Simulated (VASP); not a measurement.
# Ta2O5 (Pbam) in VASP: notebook

Ta2O5 is run at these levels: PBEsol; tasks: single point.

Everything below comes from runs of VASP 6.6.1. Logs are shortened: lines on timing, memory, paths and dates and some standing lists are left out, and cuts for length are marked.

## Step 1: The cell of the first run

It takes space group Pbam (No. 55, orthorhombic). The conventional cell has a = 5.702 Å, b = 11.985 Å, c = 3.570 Å, α = 90.00°, β = 90.00°, γ = 90.00°. Within 2.4 Å of Ta (site symmetry m) lie 5 O at 1.81 to 2.04 Å. Within 2.5 Å of O (site symmetry m) lie 2 Ta at 1.92 Å. O (site symmetry m) has 2 Ta at 1.81 to 2.04 Å within 2.4 Å. Within 2.5 Å of O (site symmetry 2/m) lie 2 Ta at 1.91 Å.

## Step 2: Single point, PBEsol

INCAR reads:

```
ALGO     = Normal         # electronic algorithm
EDIFF    = 1E-6           # SCF threshold, eV
ENCUT    = 600            # plane-wave cutoff, eV
GGA      = PS             # functional
GGA_COMPAT= False        
ISIF     = 2              # what is computed and relaxed
ISMEAR   = -1             # smearing method
LASPH    = True           # aspherical terms in the spheres
LCHARG   = False          # write CHGCAR
LREAL    = False          # projectors in reciprocal space
LWAVE    = False          # write WAVECAR
NBANDS   = 124            # bands
NELM     = 120            # most SCF steps
PREC     = Accurate       # precision mode
SIGMA    = 0.01           # smearing width, eV
```

KPOINTS reads:

```
k-points
0
Gamma
  1 1 4
```

POSCAR reads:

```
Ta2O5
1.0
    5.7020527300     11.9846651800      0.0000000000
   -5.7020527300     11.9846651800      0.0000000000
    0.0000000000      0.0000000000      3.5696847675
Ta O
8 20
Direct
    0.0040315378      0.8533310014      0.5000000000
    0.5040315378      0.3533310014      0.5000000000
    0.4959684622      0.6466689986      0.5000000000
    0.9959684622      0.1466689986      0.5000000000
    0.1466689986      0.4959684622      0.5000000000
    0.6466689986      0.9959684622      0.5000000000
    0.3533310014      0.0040315378      0.5000000000
    0.8533310014      0.5040315378      0.5000000000
    0.0727923684      0.8109412322      0.0000000000
    0.5727923684      0.3109412322      0.0000000000
    0.4272076316      0.6890587678      0.0000000000
    0.9272076316      0.1890587678      0.0000000000
    0.1890587678      0.4272076316      0.0000000000
    0.6890587678      0.9272076316      0.0000000000
    0.3109412322      0.0727923684      0.0000000000
    0.8109412322      0.5727923684      0.0000000000
    0.0639453687      0.6688431225      0.5000000000
    0.5639453687      0.1688431225      0.5000000000
    0.4360546313      0.8311568775      0.5000000000
    0.9360546313      0.3311568775      0.5000000000
    0.3311568775      0.4360546313      0.5000000000
    0.8311568775      0.9360546313      0.5000000000
    0.1688431225      0.0639453687      0.5000000000
    0.6688431225      0.5639453687      0.5000000000
    0.0000000000      0.0000000000      0.5000000000
    0.5000000000      0.5000000000      0.5000000000
    0.0000000000      0.5000000000      0.5000000000
    0.5000000000      0.0000000000      0.5000000000
```

Potentials or basis: VASP PAW PBE potentials, release 64 (Ta_pv, O).

Run with:

```console
cat potpaw_PBE.64/Ta_pv/POTCAR potpaw_PBE.64/O/POTCAR > POTCAR
mpirun -np 1 vasp_std > vasp.out
```

OUTCAR:

```text
EDIFF = 1E-6
   ENCUT = 600
   GGA = PS
   ISIF = 2
   ISMEAR = -1
   LASPH = True
   LREAL = False
   NELM = 120
   PREC = Accurate

 ion  position               nearest neighbor table
   1  0.004  0.853  0.500-  22 1.81  25 1.91   9 1.92   9 1.92  17 2.04
   2  0.504  0.353  0.500-  21 1.81  26 1.91  10 1.92  10 1.92  18 2.04
   3  0.496  0.647  0.500-  24 1.81  26 1.91  11 1.92  11 1.92  19 2.04
   4  0.996  0.147  0.500-  23 1.81  25 1.91  12 1.92  12 1.92  20 2.04
   5  0.147  0.496  0.500-  17 1.81  27 1.91  13 1.92  13 1.92  21 2.04
   6  0.647  0.996  0.500-  18 1.81  28 1.91  14 1.92  14 1.92  22 2.04
   7  0.353  0.004  0.500-  19 1.81  28 1.91  15 1.92  15 1.92  23 2.04
   8  0.853  0.504  0.500-  20 1.81  27 1.91  16 1.92  16 1.92  24 2.04
   9  0.073  0.811  0.000-   1 1.92   1 1.92
  10  0.573  0.311  0.000-   2 1.92   2 1.92
  11  0.427  0.689  0.000-   3 1.92   3 1.92
  12  0.927  0.189  0.000-   4 1.92   4 1.92
  13  0.189  0.427  0.000-   5 1.92   5 1.92
  14  0.689  0.927  0.000-   6 1.92   6 1.92
[... 12 lines left out ...]
  27  0.000  0.500  0.500-   5 1.91   8 1.91
  28  0.500  0.000  0.500-   6 1.91   7 1.91

  LATTYP: Found a base centered orthorhombic cell.
 ALAT       =    11.4041054600
 B/A-ratio  =     2.1018159157
 C/A-ratio  =     0.3130175164

  Lattice vectors:

 A1 = (   5.7020527300, -11.9846651800,   0.0000000000)
 A2 = (   5.7020527300,  11.9846651800,   0.0000000000)
 A3 = (   0.0000000000,   0.0000000000,   3.5696847675)

Analysis of symmetry for initial positions (statically):
=====================================================================
 Subroutine PRICEL returns following result:

  LATTYP: Found a simple orthorhombic cell.
 ALAT       =     3.5696847675
 B/A-ratio  =     1.5973546970
 C/A-ratio  =     3.3573455250

  Lattice vectors:

 A1 = (   0.0000000000,   0.0000000000,   3.5696847675)
 A2 = (   5.7020527300,   0.0000000000,   0.0000000000)
 A3 = (   0.0000000000,  11.9846651800,   0.0000000000)

   2 primitive cells build up your supercell.

 Routine SETGRP: Setting up the symmetry group for a
 base centered orthorhombic supercell.

 Subroutine GETGRP returns: Found  8 space group operations
 (whereof  4 operations were pure point group operations)
 out of a pool of  8 trial point group operations.

The static configuration has the point symmetry C_2h.
 The point group associated with its full space group is D_2h.

Analysis of symmetry for dynamics (positions and initial velocities):
=====================================================================
 Subroutine PRICEL returns following result:

  LATTYP: Found a simple orthorhombic cell.
 ALAT       =     3.5696847675
 B/A-ratio  =     1.5973546970
 C/A-ratio  =     3.3573455250

  Lattice vectors:

 A1 = (   0.0000000000,   0.0000000000,   3.5696847675)
 A2 = (   5.7020527300,   0.0000000000,   0.0000000000)
 A3 = (   0.0000000000,  11.9846651800,   0.0000000000)

   2 primitive cells build up your supercell.

 Routine SETGRP: Setting up the symmetry group for a
 base centered orthorhombic supercell.

 Subroutine GETGRP returns: Found  8 space group operations
 (whereof  4 operations were pure point group operations)
 out of a pool of  8 trial point group operations.

The dynamic configuration has the point symmetry C_2h.
 The point group associated with its full space group is D_2h.

 Subroutine INISYM returns: Found  8 space group operations
 (whereof  4 operations are pure point group operations),
 and found     2 'primitive' translations

----------------------------------------------------------------------------------------

                                     Primitive cell

  volume of cell :     243.9422

  direct lattice vectors                    reciprocal lattice vectors
     0.000000000  0.000000000  3.569684768     0.000000000  0.000000000  0.280136781
     5.702052730  0.000000000  0.000000000     0.175375439  0.000000000  0.000000000
     0.000000000 11.984665180  0.000000000     0.000000000  0.083439961  0.000000000

  length of vectors
     3.569684768  5.702052730 11.984665180     0.280136781  0.175375439  0.083439961

  position of ions in fractional coordinates (direct lattice)
     0.500000000  0.150700536  0.857362539
     0.500000000  0.849299464  0.142637461
     0.500000000  0.650700536  0.642637461
     0.500000000  0.349299464  0.357362539
     0.000000000  0.261851136  0.883733601
     0.000000000  0.738148864  0.116266399
     0.000000000  0.761851136  0.616266399
     0.000000000  0.238148864  0.383733601
     0.500000000  0.395102246  0.732788491
     0.500000000  0.604897754  0.267211509
     0.500000000  0.895102246  0.767211509
     0.500000000  0.104897754  0.232788491
     0.500000000  0.000000000  0.000000000
     0.500000000  0.500000000  0.500000000

  ion indices of the primitive-cell ions
   primitive index   ion index
                 1           1
                 2           4
                 3           5
                 4           7
                 5           9
                 6          12
                 7          14
                 8          16
                 9          17
                10          19
                11          22
                12          23
                13          25
                14          27

----------------------------------------------------------------------------------------

 KPOINTS: k-points

Automatic generation of k-mesh.
 Grid dimensions read from file:
 generate k-points for:    1    1    4

 Generating k-lattice:

  Cartesian coordinates                     Fractional coordinates (reciprocal lattice)
     0.087687719  0.041719981  0.000000000     1.000000000 -0.000000000  0.000000000
    -0.087687719  0.041719981  0.000000000    -0.000000000  1.000000000  0.000000000
     0.000000000  0.000000000  0.070034195     0.000000000  0.000000000  0.250000000

  Length of vectors
     0.097106606  0.097106606  0.070034195

  Shift w.r.t. Gamma in fractional coordinates (k-lattice)
     0.000000000  0.000000000  0.000000000

 Subroutine IBZKPT returns following result:
 ===========================================

 Found      3 irreducible k-points:

 Following reciprocal coordinates:
            Coordinates               Weight
  0.000000  0.000000  0.000000      1.000000
  0.000000  0.000000  0.250000      2.000000
  0.000000  0.000000  0.500000      1.000000
   k-points           NKPTS =      3   k-points in BZ     NKDIM =      3   number of bands    NBANDS=    124
   number of dos      NEDOS =    301   number of ions     NIONS =     28
   total plane-waves  NPLWV = 349920
   dimension x,y,z NGX =   108 NGY =  108 NGZ =   30
   dimension x,y,z NGXF=   216 NGYF=  216 NGZF=   60
   ions per type =               8  20
   NGX,Y,Z   is equivalent  to a cutoff of  13.53, 13.53, 13.97 a.u.
   NGXF,Y,Z  is equivalent  to a cutoff of  27.06, 27.06, 27.94 a.u.
 SYSTEM =  unknown system
   PREC   = accura    normal or accurate (medium, high low for compatibility)
   ISTART =      0    job   : 0-new  1-cont  2-samecut
   ICHARG =      2    charge: 1-file 2-atom 10-const
   ISPIN  =      1    spin polarized calculation?
   LNONCOLLINEAR =      F non collinear calculations
   LSORBIT =      F    spin-orbit coupling
   LASPH  =      T    aspherical Exc in radial PAW
   ENCUT  =  600.0 eV  44.10 Ry    6.64 a.u.  26.51 26.51  7.13*2*pi/ulx,y,z
   NELM   =    120;   NELMIN=  2; NELMDL= -5     # of ELM steps
   EDIFF  = 0.1E-05   stopping-criterion for ELM
   LREAL  =      F    real-space projection
   EDIFFG = 0.1E-04   stopping-criterion for IOM
   NSW    =      0    number of steps for IOM
   IBRION =     -1    ionic relax: 0-MD 1-quasi-New 2-CG
   NFREE  =      0    steps in history (QN), initial steepest desc. (CG)
   ISIF   =      2    stress and relaxation
   ISYM   =      2    0-nonsym 1-usesym 2-fastsym
   POTIM  = 0.5000    time-step for ionic-motion
   TEBEG  =    0.0;   TEEND  =   0.0 temperature during run
   PSTRESS=    0.0 pullay stress
   NELECT =     208.0000    total number of electrons
   NUPDOWN=      -1.0000    fix difference up-down
   EMIN   =  10.00;   EMAX   =-10.00  energy-range for DOS
   EFERMI =   0.00;   METHOD = LEGACY
   ISMEAR =    -1;   SIGMA  =   0.01  broadening in eV -4-tet -1-fermi 0-gaus
   EFERMI_NEDOS =   21; number of points for ismear=-14 and -15
   IALGO  =     38    algorithm
   IMIX   =      4    mixing-type and parameters
     AMIX     =   0.40;   BMIX     =  1.00
     AMIX_MAG =   1.60;   BMIX_MAG =  1.00
  volume/ion in A,a.u.               =      17.42       117.59
  Fermi-wavevector in a.u.,A,eV,Ry     =   1.232131  2.328390 20.655647  1.518147
  Thomas-Fermi vector in A             =   2.366913
   LORBIT       =      0    0 simple, 1 ext, 2 COOP (PROOUT), +10 PAW based schemes
   GGA     = PS    functional components
   LHFCALC =     F    Hartree Fock is set to
   AEXX    =    0.0000 exact exchange contribution
   IVDW    =     0    specifies the selected vdW correction
   LEPSILON=     F    determine dielectric tensor
   LRPA    =     F    only Hartree local field effects (RPA)
 non-spin polarized calculation
  energy-cutoff  :      600.00
  volume of cell :      487.88
 maximum number of plane-waves:     16326
 NGX is ok and might be reduce to   108
   NGX = 53   NGY = 53   NGZ = 15

 number of electron     208.0000022 magnetization

 Free energy of the ion-electron system (eV)
  ---------------------------------------------------
  ext. energy  EPLUGINS =         0.00000000
  ---------------------------------------------------
  free energy    TOTEN  =      -281.86783487 eV

  energy without entropy =     -281.86783487  energy(sigma->0) =     -281.86783487

 E-fermi :  -0.4703     XC(G=0):  -8.6906

 val. band max:       -0.8156045108   @ k =   0.0000   0.0000   0.5000
 cond. band min:       2.1624553527   @ k =   0.0000   0.0000   0.5000
 fundamental gap:      2.9780598636
 Fermi energy:        -0.4703273750

 k-point     1 :       0.0000    0.0000    0.0000
  band No.  band energies     occupation
      1     -34.9373      2.00000
      2     -34.9345      2.00000
      3     -34.9249      2.00000
      4     -34.9249      2.00000
      5     -34.9242      2.00000
      6     -34.9242      2.00000
[... 108 lines left out ...]
    115       4.0858      0.00000
    116       4.0858      0.00000

 k-point     2 :       0.0000    0.0000    0.2500
  band No.  band energies     occupation
      1     -34.9299      2.00000
      2     -34.9272      2.00000
      3     -34.9179      2.00000
      4     -34.9179      2.00000
      5     -34.9171      2.00000
      6     -34.9171      2.00000
[... 108 lines left out ...]
    115       4.3061      0.00000
    116       4.3340      0.00000

 k-point     3 :       0.0000    0.0000    0.5000
  band No.  band energies     occupation
      1     -34.9180      2.00000
      2     -34.9152      2.00000
      3     -34.9064      2.00000
      4     -34.9064      2.00000
      5     -34.9055      2.00000
      6     -34.9055      2.00000
[... 108 lines left out ...]
    115       3.8575      0.00000
    116       3.8575      0.00000
 [bands above 116 left out]

------------------------ aborting loop because EDIFF is reached ----------------------------------------

  FORCE on cell =-STRESS in cart. coord.  units (eV):
  Direction    XX          YY          ZZ          XY          YZ          ZX
  --------------------------------------------------------------------------------------
  -------------------------------------------------------------------------------------
  Total        2.6609304      2.6228447      2.0553353     -0.0000000      0.0000000      0.0000000
  in kB        8.7383032      8.6132324      6.7495726     -0.0000000      0.0000000      0.0000000
  external PRESSURE =       8.0337028 kB  Pullay stress =       0.0000000 kB

 VOLUME and BASIS-vectors are now :
 -----------------------------------------------------------------------------
  energy-cutoff  :      600.00
  volume of cell :      487.88
      direct lattice vectors                 reciprocal lattice vectors
     5.702052730 11.984665180  0.000000000     0.087687719  0.041719981  0.000000000
    -5.702052730 11.984665180  0.000000000    -0.087687719  0.041719981  0.000000000
     0.000000000  0.000000000  3.569684768     0.000000000  0.000000000  0.280136781

 POSITION                                       TOTAL-FORCE (eV/Angst)
 -----------------------------------------------------------------------------------
     -4.84275     10.27520      1.78484         0.105635      0.043315     -0.000000
      0.85930     10.27520      1.78484         0.105635      0.043315      0.000000
     -0.85930     13.69413      1.78484        -0.105635     -0.043315      0.000000
      4.84275     13.69413      1.78484        -0.105635     -0.043315     -0.000000
     -1.99172      7.70179      1.78484         0.105635     -0.043315     -0.000000
     -1.99172     19.68646      1.78484         0.105635     -0.043315     -0.000000
[... 20 lines left out ...]
     -2.85103      5.99233      1.78484        -0.000000     -0.000000     -0.000000
      2.85103      5.99233      1.78484        -0.000000     -0.000000     -0.000000
 -----------------------------------------------------------------------------------
    total drift:                               -0.000000      0.000000     -0.000000

  FREE ENERGIE OF THE ION-ELECTRON SYSTEM (eV)
  ---------------------------------------------------
  free  energy   TOTEN  =      -281.8678348727 eV

  energy  without entropy=     -281.8678348727  energy(sigma->0) =     -281.86783487
```

Wall time 12 min (1 thread of Oxide Virtual Turin-like, shared host); peak memory 0.72 GiB.

Results:

| Quantity | Value |
| --- | --- |
| Free energy | -281.8678 eV |
| Pressure | 0.8 GPa |
| Largest force | 0.154 eV/Å |
| Band gap on the k mesh | 2.98 eV |

Forces in eV/Å, atoms in the order of the input:
```
Ta   0.106  0.043  0.000
Ta   0.106  0.043  0.000
Ta  -0.106 -0.043  0.000
Ta  -0.106 -0.043  0.000
Ta   0.106 -0.043  0.000
Ta   0.106 -0.043  0.000
Ta  -0.106  0.043  0.000
Ta  -0.106  0.043  0.000
O    0.083  0.034  0.000
O    0.083  0.034  0.000
O   -0.083 -0.034  0.000
O   -0.083 -0.034  0.000
O    0.083 -0.034  0.000
O    0.083 -0.034  0.000
O   -0.083  0.034  0.000
O   -0.083  0.034  0.000
O   -0.132  0.078  0.000
O   -0.132  0.078  0.000
O    0.132 -0.078  0.000
O    0.132 -0.078  0.000
O   -0.132 -0.078  0.000
O   -0.132 -0.078  0.000
O    0.132  0.078  0.000
O    0.132  0.078  0.000
O    0.000  0.000  0.000
O    0.000  0.000  0.000
O    0.000  0.000  0.000
O    0.000  0.000  0.000
```

Stress tensor (GPa, compression positive):
```
0.87 0.00 0.00
0.00 0.86 0.00
0.00 0.00 0.67
```

Caveat: the k points lie up to 0.61 Å⁻¹ apart; the PAW data sets were made with another functional, which shifts forces and pressure a little; spin-orbit coupling is left out, which moves the levels of the heavy elements. A k mesh can miss the band edges.

## Step 3: Single point, PBEsol

INCAR reads:

```
SYSTEM = Ta2O5
PREC     = Accurate       ! precision mode
ENCUT    = 600            ! plane-wave cutoff, eV
EDIFF    = 1E-6           ! SCF threshold, eV
ISMEAR   = -1             ! smearing method
SIGMA    = 0.01           ! smearing width, eV
LREAL    = .FALSE.        ! projectors in reciprocal space
LASPH    = .TRUE.         ! aspherical terms in the spheres
NELM     = 120            ! most SCF steps
ALGO     = Normal         ! electronic algorithm
ISIF     = 2              ! what is computed and relaxed
LWAVE    = .FALSE.        ! write WAVECAR
LCHARG   = .FALSE.        ! write CHGCAR
GGA      = PS             ! functional
NBANDS   = 124            ! bands
GGA_COMPAT= .FALSE.
```

KPOINTS reads:

```
regular mesh
0
G
  1 1 4
  0 0 0
```

POSCAR is that of step 2.

Potentials or basis: VASP PAW PBE potentials, release 64 (Ta_pv, O).

Run with:

```console
cat potpaw_PBE.64/Ta_pv/POTCAR potpaw_PBE.64/O/POTCAR > POTCAR
mpirun -np 1 vasp_std > vasp.out
```

Run time: 13 min. Hardware: 1 thread of Oxide Virtual Turin-like, shared host; peak memory 0.73 GiB.

The run converged. Its results:

| Property | Result |
| --- | --- |
| Free energy | -281.8678 eV |
| Pressure | 0.8 GPa |
| Largest force | 0.154 eV/Å |
| Band gap on the k mesh | 2.98 eV |

Forces on the atoms (eV/Å):
```
Ta   0.106  0.043  0.000
Ta   0.106  0.043  0.000
Ta  -0.106 -0.043  0.000
Ta  -0.106 -0.043  0.000
Ta   0.106 -0.043  0.000
Ta   0.106 -0.043  0.000
Ta  -0.106  0.043  0.000
Ta  -0.106  0.043  0.000
O    0.083  0.034  0.000
O    0.083  0.034  0.000
O   -0.083 -0.034  0.000
O   -0.083 -0.034  0.000
O    0.083 -0.034  0.000
O    0.083 -0.034  0.000
O   -0.083  0.034  0.000
O   -0.083  0.034  0.000
O   -0.132  0.078  0.000
O   -0.132  0.078  0.000
O    0.132 -0.078  0.000
O    0.132 -0.078  0.000
O   -0.132 -0.078  0.000
O   -0.132 -0.078  0.000
O    0.132  0.078  0.000
O    0.132  0.078  0.000
O    0.000  0.000  0.000
O    0.000  0.000  0.000
O    0.000  0.000  0.000
O    0.000  0.000  0.000
```

Stress tensor (GPa, compression positive):
```
0.87 0.00 0.00
0.00 0.86 0.00
0.00 0.00 0.67
```

Levels at points of the mesh, in eV from the valence-band top:
```
           k point  band 100  band 101  band 102  band 103  band 104  band 105  band 106  band 107  band 108  band 109
(0.00, 0.00, 0.00)     -0.78     -0.68     -0.66     -0.66     -0.39      3.17      3.23      3.35      3.35      3.50
(0.00, 0.00, 0.50)     -0.77     -0.14     -0.06     -0.06      0.00      2.98      4.13      4.27      4.40      4.44
```

Caveat: the k points lie up to 0.61 Å⁻¹ apart; the PAW data sets were made with another functional, which shifts forces and pressure a little; spin-orbit coupling is left out, which moves the levels of the heavy elements.
